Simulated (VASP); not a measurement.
# CdAu (Pmma) in VASP: settings compared, part 2 of 2

VASP 6.6.1.

**4. Single point, BLYP**

The input, INCAR:

```
PREC = Accurate
ENCUT = 520
EDIFF = 1E-6
ISMEAR = 0
SIGMA = 0.1
LREAL = False
LASPH = True
NELM = 100
ALGO = Normal
ISIF = 2
LWAVE = False
LCHARG = False
GGA = B5
ALDAX = 1.0
AGGAX = 1.0
AGGAC = 1.0
ALDAC = 0.0
NBANDS = 31
```

The input, KPOINTS:

```
Automatic mesh
0
Gamma
  5 7 5
```

The input, POSCAR:

```
CdAu
1.0
    4.7645000000      0.0000000000      0.0000000000
    0.0000000000      3.1540000000      0.0000000000
    0.0000000000      0.0000000000      4.8644000000
Cd Au
2 2
Direct
    0.2500000000      0.0000000000      0.3120000000
    0.7500000000      0.0000000000      0.6880000000
    0.2500000000      0.5000000000      0.8120000000
    0.7500000000      0.5000000000      0.1880000000
```

Potentials or basis: VASP PAW PBE potentials, release 64 (Cd, Au).

Launch:

```bash
$ cat potpaw_PBE.64/Cd/POTCAR potpaw_PBE.64/Au/POTCAR > POTCAR
$ mpirun -np 1 vasp_std > vasp.out
```

OUTCAR:

```text
PREC = Accurate
   ENCUT = 520
   EDIFF = 1E-6
   ISMEAR = 0
   LREAL = False
   LASPH = True
   NELM = 100
   ISIF = 2
   GGA = B5

 ion  position               nearest neighbor table
   1  0.250  0.000  0.312-   3 2.90   3 2.90   3 2.90   3 2.90   4 2.92   4 2.92   4 2.92   4 2.92
                             2 3.00   2 3.00
   2  0.750  0.000  0.688-   4 2.90   4 2.90   4 2.90   4 2.90   3 2.92   3 2.92   3 2.92   3 2.92
                             1 3.00   1 3.00
   3  0.250  0.500  0.812-   1 2.90   1 2.90   1 2.90   1 2.90   2 2.92   2 2.92   2 2.92   2 2.92
                             4 3.00   4 3.00
   4  0.750  0.500  0.188-   2 2.90   2 2.90   2 2.90   2 2.90   1 2.92   1 2.92   1 2.92   1 2.92
                             3 3.00   3 3.00

  LATTYP: Found a simple orthorhombic cell.
 ALAT       =     3.1540000000
 B/A-ratio  =     1.5106214331
 C/A-ratio  =     1.5422954978

  Lattice vectors:

 A1 = (   0.0000000000,  -3.1540000000,   0.0000000000)
 A2 = (   4.7645000000,   0.0000000000,   0.0000000000)
 A3 = (   0.0000000000,   0.0000000000,   4.8644000000)

Analysis of symmetry for initial positions (statically):
=====================================================================
 Subroutine PRICEL returns:
 Original cell was already a primitive cell.

 Routine SETGRP: Setting up the symmetry group for a
 simple orthorhombic supercell.

 Subroutine GETGRP returns: Found  8 space group operations
 (whereof  4 operations were pure point group operations)
 out of a pool of  8 trial point group operations.

The static configuration has the point symmetry C_2h.
 The point group associated with its full space group is D_2h.

Analysis of symmetry for dynamics (positions and initial velocities):
=====================================================================
 Subroutine PRICEL returns:
 Original cell was already a primitive cell.

 Routine SETGRP: Setting up the symmetry group for a
 simple orthorhombic supercell.
[... 124 lines left out ...]
   EFERMI =   0.00;   METHOD = LEGACY
   ISMEAR =     0;   SIGMA  =   0.10  broadening in eV -4-tet -1-fermi 0-gaus
   EFERMI_NEDOS =   21; number of points for ismear=-14 and -15
   IALGO  =     38    algorithm
   IMIX   =      4    mixing-type and parameters
     AMIX     =   0.40;   BMIX     =  1.00
     AMIX_MAG =   1.60;   BMIX_MAG =  1.00
  volume/ion in A,a.u.               =      18.27       123.32
  Fermi-wavevector in a.u.,A,eV,Ry     =   1.402893  2.651084 26.777761  1.968110
  Thomas-Fermi vector in A             =   2.525610
   LORBIT       =      0    0 simple, 1 ext, 2 COOP (PROOUT), +10 PAW based schemes
   GGA     = B5    functional components
   LHFCALC =     F    Hartree Fock is set to
   AEXX    =    0.0000 exact exchange contribution
   IVDW    =     0    specifies the selected vdW correction
   LEPSILON=     F    determine dielectric tensor
   LRPA    =     F    only Hartree local field effects (RPA)
 non-spin polarized calculation
 Gauss-broadening in eV      SIGMA  =   0.10
  energy-cutoff  :      520.00
  volume of cell :       73.10
 maximum number of plane-waves:      1982
 NGX is ok and might be reduce to    36
   NGX = 17   NGY = 11   NGZ = 19

 number of electron      46.0000039 magnetization

 Free energy of the ion-electron system (eV)
  ---------------------------------------------------
  ext. energy  EPLUGINS =         0.00000000
  ---------------------------------------------------
  free energy    TOTEN  =        -5.30439517 eV

  energy without entropy =       -5.30151969  energy(sigma->0) =       -5.30295743

 E-fermi :   6.9689     XC(G=0): -11.5179

 val. band max:        6.8683380856   @ k =   0.0000   0.1429   0.2000
 cond. band min:       7.0478777070   @ k =   0.0000   0.4286   0.2000
 fundamental gap:      0.1795396214
 Fermi energy:         6.9689081806

 k-point     1 :       0.0000    0.0000    0.0000
  band No.  band energies     occupation
      1      -2.8575      2.00000
      2      -2.8071      2.00000
      3      -2.7587      2.00000
      4      -2.6937      2.00000
      5      -2.5167      2.00000
      6      -2.1911      2.00000
[... 805 lines left out ...]
     30      15.4813      0.00000
     31      16.0006      0.00000

 [... further k-points ...]
[... 5 lines left out ...]
  --------------------------------------------------------------------------------------
  -------------------------------------------------------------------------------------
  Total        7.0279744      6.5627890      7.5411365      0.0000000      0.0000000     -0.0000000
  in kB      154.0396246    143.8436591    165.2871472      0.0000000      0.0000000     -0.0000000
  external PRESSURE =     154.3901436 kB  Pullay stress =       0.0000000 kB

 VOLUME and BASIS-vectors are now :
 -----------------------------------------------------------------------------
  energy-cutoff  :      520.00
  volume of cell :       73.10
      direct lattice vectors                 reciprocal lattice vectors
     4.764500000  0.000000000  0.000000000     0.209885612  0.000000000  0.000000000
     0.000000000  3.154000000  0.000000000     0.000000000  0.317057705  0.000000000
     0.000000000  0.000000000  4.864400000     0.000000000  0.000000000  0.205575199

 POSITION                                       TOTAL-FORCE (eV/Angst)
 -----------------------------------------------------------------------------------
      1.19112      0.00000      1.51769         0.000000      0.000000     -0.200969
      3.57337      0.00000      3.34671         0.000000      0.000000      0.200969
      1.19112      1.57700      3.94989        -0.000000     -0.000000      0.039149
      3.57337      1.57700      0.91451         0.000000      0.000000     -0.039149
 -----------------------------------------------------------------------------------
    total drift:                                0.000000      0.000000     -0.000000

  FREE ENERGIE OF THE ION-ELECTRON SYSTEM (eV)
  ---------------------------------------------------
  free  energy   TOTEN  =        -5.3043951716 eV

  energy  without entropy=       -5.3015196898  energy(sigma->0) =       -5.30295743
```

Wall time 67 s (1 thread of Intel Xeon Platinum 8259CL at 2.50GHz (Skylake/Cascade Lake), shared host); peak memory 0.22 GiB.

Results:

| Quantity | Value |
| --- | --- |
| Free energy | -5.3044 eV |
| Pressure | 15.4 GPa |
| Largest force | 0.201 eV/Å |
| Band gap on the k mesh | none (metal or under the smearing width) |

Forces in eV/Å, atoms in the order of the input:
```
Cd   0.000  0.000 -0.201
Cd   0.000  0.000  0.201
Au   0.000  0.000  0.039
Au   0.000  0.000 -0.039
```

Levels at points of the mesh, in eV from the Fermi level:
```csv
k point,band 21,band 22,band 23,band 24,band 25,band 26
"(0.00, 0.00, 0.00)",-3.55,-1.69,-1.31,-0.29,1.72,4.82
```

Caveat: so large a pressure means that the cell lies far from this level's equilibrium, or that cutoff or potentials fall short; the potentials were made for another functional, which shifts forces and pressure. The run has no spin-orbit coupling, so splittings on Au are missing.

**5. Overview**

| level | potentials or basis | gap on the mesh (eV) | pressure (GPa) | largest force (eV/Å) |
| --- | --- | --- | --- | --- |
| LDA | VASP PAW LDA potentials, release 64 (Cd, Au) | none | -3.7 | 0.24 |
| PBEsol | VASP PAW PBE potentials, release 64 (Cd, Au) | none | 0.0 | 0.25 |
| BLYP | VASP PAW PBE potentials, release 64 (Cd, Au) | none | 15.4 | 0.20 |

Alike in all rows: task single point; no spin polarisation; cell as given; k mesh 5 × 7 × 5; cutoff (eV) 520; smearing gaussian 0.1 eV.

Caveats: the PAW data sets were made with another functional, which shifts forces and pressure a little (some runs); so large a pressure means that the cell lies far from this level's equilibrium, or that cutoff or potentials fall short (some runs); the potentials were made for another functional, which shifts forces and pressure (some runs).

Total energies depend on the potentials used, so only differences within one code and one set of settings carry meaning.
